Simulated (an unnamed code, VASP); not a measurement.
# Cross-check of Cu3N between VASP and the unnamed code, part 2 of 3

One calculation is typed for both programs; each brings its own data sets. How far apart do they land? The cell is taken from a series of runs on this material, whose earlier steps may have relaxed, scaled, displaced or heated it; both programs get it as it stands.

VASP 6.6.1 and the unnamed code.

So far: The starting structure; VASP: zone-centre phonons, PBE.

### Step 2. VASP: zone-centre phonons, PBE (continued)

Level of this step: PBE, no spin polarisation; plane waves and PAW (Cu, N) (VASP).

Parts of OUTCAR (step 2):

```text
ion  position               nearest neighbor table
   1  0.500  0.000  0.000-   4 1.91   4 1.91   2 2.71   3 2.71   2 2.71   2 2.71   3 2.71   3 2.71
                             3 2.71   2 2.71
   2  0.000  0.500  0.000-   4 1.91   4 1.91   1 2.71   3 2.71   1 2.71   3 2.71   3 2.71   3 2.71
                             1 2.71   1 2.71
   3  0.000  0.000  0.500-   4 1.91   4 1.91   1 2.71   1 2.71   2 2.71   2 2.71   2 2.71   2 2.71
                             1 2.71   1 2.71
   4  0.000  0.000  0.000-   1 1.91   2 1.91   3 1.91   3 1.91   2 1.91   1 1.91

  LATTYP: Found a simple cubic cell.
 ALAT       =     3.8272904701

 Subroutine GETGRP returns: Found 48 space group operations
 (whereof 48 operations were pure point group operations)

The static configuration has the point symmetry O_h .

 Found     56 irreducible k-points:

   k-points           NKPTS =     56   k-points in BZ     NKDIM =     56   number of bands    NBANDS=     25

   dimension x,y,z NGX =    32 NGY =   32 NGZ =   32
   dimension x,y,z NGXF=    64 NGYF=   64 NGZF=   64

   ENCUT  =  600.0 eV  44.10 Ry    6.64 a.u.   7.64  7.64  7.64*2*pi/ulx,y,z

   NELECT =      38.0000    total number of electrons

 k-points in reciprocal lattice and weights: Automatic mesh
   0.00000000  0.00000000  0.00000000       0.001
   0.10000000  0.00000000  0.00000000       0.006
   0.20000000  0.00000000  0.00000000       0.006
   0.30000000  0.00000000  0.00000000       0.006
   0.40000000  0.00000000  0.00000000       0.006
   0.50000000  0.00000000  0.00000000       0.003
   0.10000000  0.10000000  0.00000000       0.012
   0.20000000  0.10000000  0.00000000       0.024
   0.30000000  0.10000000  0.00000000       0.024
[...]
0.50000000  0.50000000  0.40000000       0.006
   0.50000000  0.50000000  0.50000000       0.001

 average (electrostatic) potential at core
       1 -66.4696       2 -66.4696       3 -66.4696       4 -65.0430

[...]
3.827290470  0.000000000  0.000000000     0.261281449  0.000000000  0.000000000
     0.000000000  3.827290470  0.000000000     0.000000000  0.261281449  0.000000000
     0.000000000  0.000000000  3.827290470     0.000000000  0.000000000  0.261281449

 POSITION                                       TOTAL-FORCE (eV/Angst)
 -----------------------------------------------------------------------------------
      1.91365      0.00000      0.00000         0.000000      0.000000      0.000000
      0.00000      1.91365      0.00000         0.000000      0.000000      0.000000
      0.00000      0.00000      1.91365         0.000000      0.000000      0.000000
      0.00000      0.00000      0.00000         0.000000      0.000000      0.000000
 -----------------------------------------------------------------------------------
    total drift:                                0.000000      0.000000     -0.000000

 MACROSCOPIC STATIC DIELECTRIC TENSOR (including local field effects in DFT)
 ------------------------------------------------------
          13.884641    -0.000000     0.000000
           0.000000    13.884641     0.000000
           0.000000     0.000000    13.884641
 ------------------------------------------------------

 PIEZOELECTRIC TENSOR (including local field effects)  for field in x, y, z        (C/m^2)
          XX          YY          ZZ          XY          YZ          ZX
  --------------------------------------------------------------------------------
  x     0.00000     0.00000     0.00000     0.00000     0.00000     0.00000
  y     0.00000     0.00000     0.00000     0.00000     0.00000     0.00000
  z     0.00000     0.00000     0.00000     0.00000     0.00000     0.00000

 BORN EFFECTIVE CHARGES (including local field effects) (in |e|, cummulative output)
 ---------------------------------------------------------------------------------
 ion    1
    1     1.52239     0.00000     0.00000
    2     0.00000    -0.01778     0.00000
    3     0.00000    -0.00000    -0.01778
 ion    2
    1    -0.01778     0.00000     0.00000
    2     0.00000     1.52239    -0.00000
    3    -0.00000     0.00000    -0.01778
 ion    3
    1    -0.01778     0.00000    -0.00000
    2    -0.00000    -0.01778     0.00000
    3     0.00000     0.00000     1.52239
 ion    4
    1    -1.48683    -0.00000     0.00000
    2     0.00000    -1.48683     0.00000
    3    -0.00000     0.00000    -1.48683

 Eigenvectors and eigenvalues of the dynamical matrix
 ----------------------------------------------------

   1 f  =   18.955005 THz   119.097808 2PiTHz  632.270905 cm-1    78.391566 meV
             X         Y         Z           dx          dy          dz
      1.913645  0.000000  0.000000     0.430035   -0.000060   -0.000000
      0.000000  1.913645  0.000000    -0.003057    0.008474    0.000000
      0.000000  0.000000  1.913645    -0.003057   -0.000060    0.000000
      0.000000  0.000000  0.000000    -0.902587   -0.017785    0.000000

   2 f  =   18.955005 THz   119.097808 2PiTHz  632.270905 cm-1    78.391566 meV
             X         Y         Z           dx          dy          dz
      1.913645  0.000000  0.000000     0.000000    0.000000    0.003058
      0.000000  1.913645  0.000000    -0.000000   -0.000000    0.003058
      0.000000  0.000000  1.913645    -0.000000    0.000000   -0.430118
      0.000000  0.000000  0.000000    -0.000000    0.000000    0.902762

   3 f  =   18.955005 THz   119.097808 2PiTHz  632.270905 cm-1    78.391566 meV
             X         Y         Z           dx          dy          dz
      1.913645  0.000000  0.000000    -0.008474   -0.003057   -0.000000
      0.000000  1.913645  0.000000     0.000060    0.430035    0.000000
      0.000000  0.000000  1.913645     0.000060   -0.003057    0.000000
      0.000000  0.000000  0.000000     0.017785   -0.902587    0.000000

   4 f  =    4.359551 THz    27.391868 2PiTHz  145.418975 cm-1    18.029647 meV
             X         Y         Z           dx          dy          dz
      1.913645  0.000000  0.000000     0.103126    0.091907   -0.421636
      0.000000  1.913645  0.000000    -0.063405   -0.149483   -0.421636
      0.000000  0.000000  1.913645    -0.063405    0.091907    0.685773
      0.000000  0.000000  0.000000     0.049564   -0.071843    0.329591

   5 f  =    4.359551 THz    27.391868 2PiTHz  145.418975 cm-1    18.029647 meV
             X         Y         Z           dx          dy          dz
      1.913645  0.000000  0.000000     0.615939   -0.216181    0.009826
      0.000000  1.913645  0.000000    -0.378699    0.351609    0.009826
      0.000000  0.000000  1.913645    -0.378699   -0.216181   -0.015982
      0.000000  0.000000  0.000000     0.296027    0.168987   -0.007681

   6 f  =    4.359551 THz    27.391868 2PiTHz  145.418975 cm-1    18.029647 meV
             X         Y         Z           dx          dy          dz
      1.913645  0.000000  0.000000     0.336525    0.367509    0.111223
      0.000000  1.913645  0.000000    -0.206907   -0.597738    0.111223
      0.000000  0.000000  1.913645    -0.206907    0.367509   -0.180900
      0.000000  0.000000  0.000000     0.161738   -0.287280   -0.086943

   7 f  =    2.636497 THz    16.565600 2PiTHz   87.944080 cm-1    10.903671 meV
             X         Y         Z           dx          dy          dz
      1.913645  0.000000  0.000000     0.000000   -0.070100   -0.703054
      0.000000  1.913645  0.000000    -0.028316    0.000000    0.703054
      0.000000  0.000000  1.913645     0.028316    0.070100    0.000000
      0.000000  0.000000  0.000000     0.000000    0.000000    0.000000

   8 f  =    2.636497 THz    16.565600 2PiTHz   87.944080 cm-1    10.903671 meV
             X         Y         Z           dx          dy          dz
      1.913645  0.000000  0.000000    -0.000000    0.459016   -0.024126
      0.000000  1.913645  0.000000    -0.537329    0.000000    0.024126
      0.000000  0.000000  1.913645     0.537329   -0.459016   -0.000000
      0.000000  0.000000  0.000000    -0.000000    0.000000    0.000000

   9 f  =    2.636497 THz    16.565600 2PiTHz   87.944080 cm-1    10.903671 meV
             X         Y         Z           dx          dy          dz
      1.913645  0.000000  0.000000     0.000000    0.533282   -0.071650
      0.000000  1.913645  0.000000     0.458777    0.000000    0.071650
      0.000000  0.000000  1.913645    -0.458777   -0.533282   -0.000000
      0.000000  0.000000  0.000000     0.000000    0.000000   -0.000000

  10 f/i=    0.007510 THz     0.047188 2PiTHz    0.250516 cm-1     0.031060 meV
             X         Y         Z           dx          dy          dz
      1.913645  0.000000  0.000000     0.183208    0.193522   -0.488820
      0.000000  1.913645  0.000000     0.182623    0.194142   -0.488820
      0.000000  0.000000  1.913645     0.182623    0.193522   -0.490385
      0.000000  0.000000  0.000000     0.086052    0.091187   -0.230331

  11 f/i=    0.007510 THz     0.047188 2PiTHz    0.250516 cm-1     0.031060 meV
             X         Y         Z           dx          dy          dz
      1.913645  0.000000  0.000000     0.337484    0.354648    0.266086
      0.000000  1.913645  0.000000     0.336407    0.355784    0.266086
      0.000000  0.000000  1.913645     0.336407    0.354648    0.266938
      0.000000  0.000000  0.000000     0.158515    0.167110    0.125379

  12 f/i=    0.007510 THz     0.047188 2PiTHz    0.250516 cm-1     0.031060 meV
             X         Y         Z           dx          dy          dz
      1.913645  0.000000  0.000000    -0.405306    0.382780    0.000603
      0.000000  1.913645  0.000000    -0.404012    0.384006    0.000603
      0.000000  0.000000  1.913645    -0.404012    0.382780    0.000605
      0.000000  0.000000  0.000000    -0.190370    0.180365    0.000284

 MACROSCOPIC STATIC DIELECTRIC TENSOR IONIC CONTRIBUTION
 ------------------------------------------------------
           0.426837    -0.000000     0.000000
          -0.000000     0.426837     0.000000
           0.000000     0.000000     0.426837
 ------------------------------------------------------

 ELASTIC MODULI CONTR FROM IONIC RELAXATION (kBar)
 Direction    XX          YY          ZZ          XY          YZ          ZX
 --------------------------------------------------------------------------------
 XX           0.0000      0.0000      0.0000      0.0000      0.0000      0.0000
 YY           0.0000      0.0000      0.0000      0.0000      0.0000      0.0000
 ZZ           0.0000      0.0000      0.0000      0.0000      0.0000      0.0000
 XY           0.0000      0.0000      0.0000      0.0000      0.0000      0.0000
 YZ           0.0000      0.0000      0.0000      0.0000      0.0000      0.0000
 ZX           0.0000      0.0000      0.0000      0.0000      0.0000      0.0000
 --------------------------------------------------------------------------------

 PIEZOELECTRIC TENSOR IONIC CONTR  for field in x, y, z        (C/m^2)
          XX          YY          ZZ          XY          YZ          ZX
  --------------------------------------------------------------------------------
  x     0.00000     0.00000     0.00000     0.00000     0.00000     0.00000
  y     0.00000     0.00000     0.00000     0.00000     0.00000     0.00000
  z     0.00000     0.00000     0.00000     0.00000     0.00000     0.00000
```

This run has no spin polarisation, so a moment on Cu, if there is one, isn't seen. With a direct gap this small, the dielectric response converges slowly with the mesh, so tensor and charges are uncertain; a mesh that holds the point of the least gap tends to give too large a tensor.

(Continued in part 3 of 3.)

[Lines on the potential files, build, host, timing and source positions are cut from VASP's logs without a mark.]

[Logs are printed without paths, hosts, clocks, repeated set-up lines and the standing remarks that a program may print on its own settings, such as how far it seeks lower states.]

[Hosts, paths, dates, database ids (printed as entryN), source tags and the programs' standing remarks are cut or masked in the printed files.]

[VASP runs that did not converge can be left out without a line of their own.]
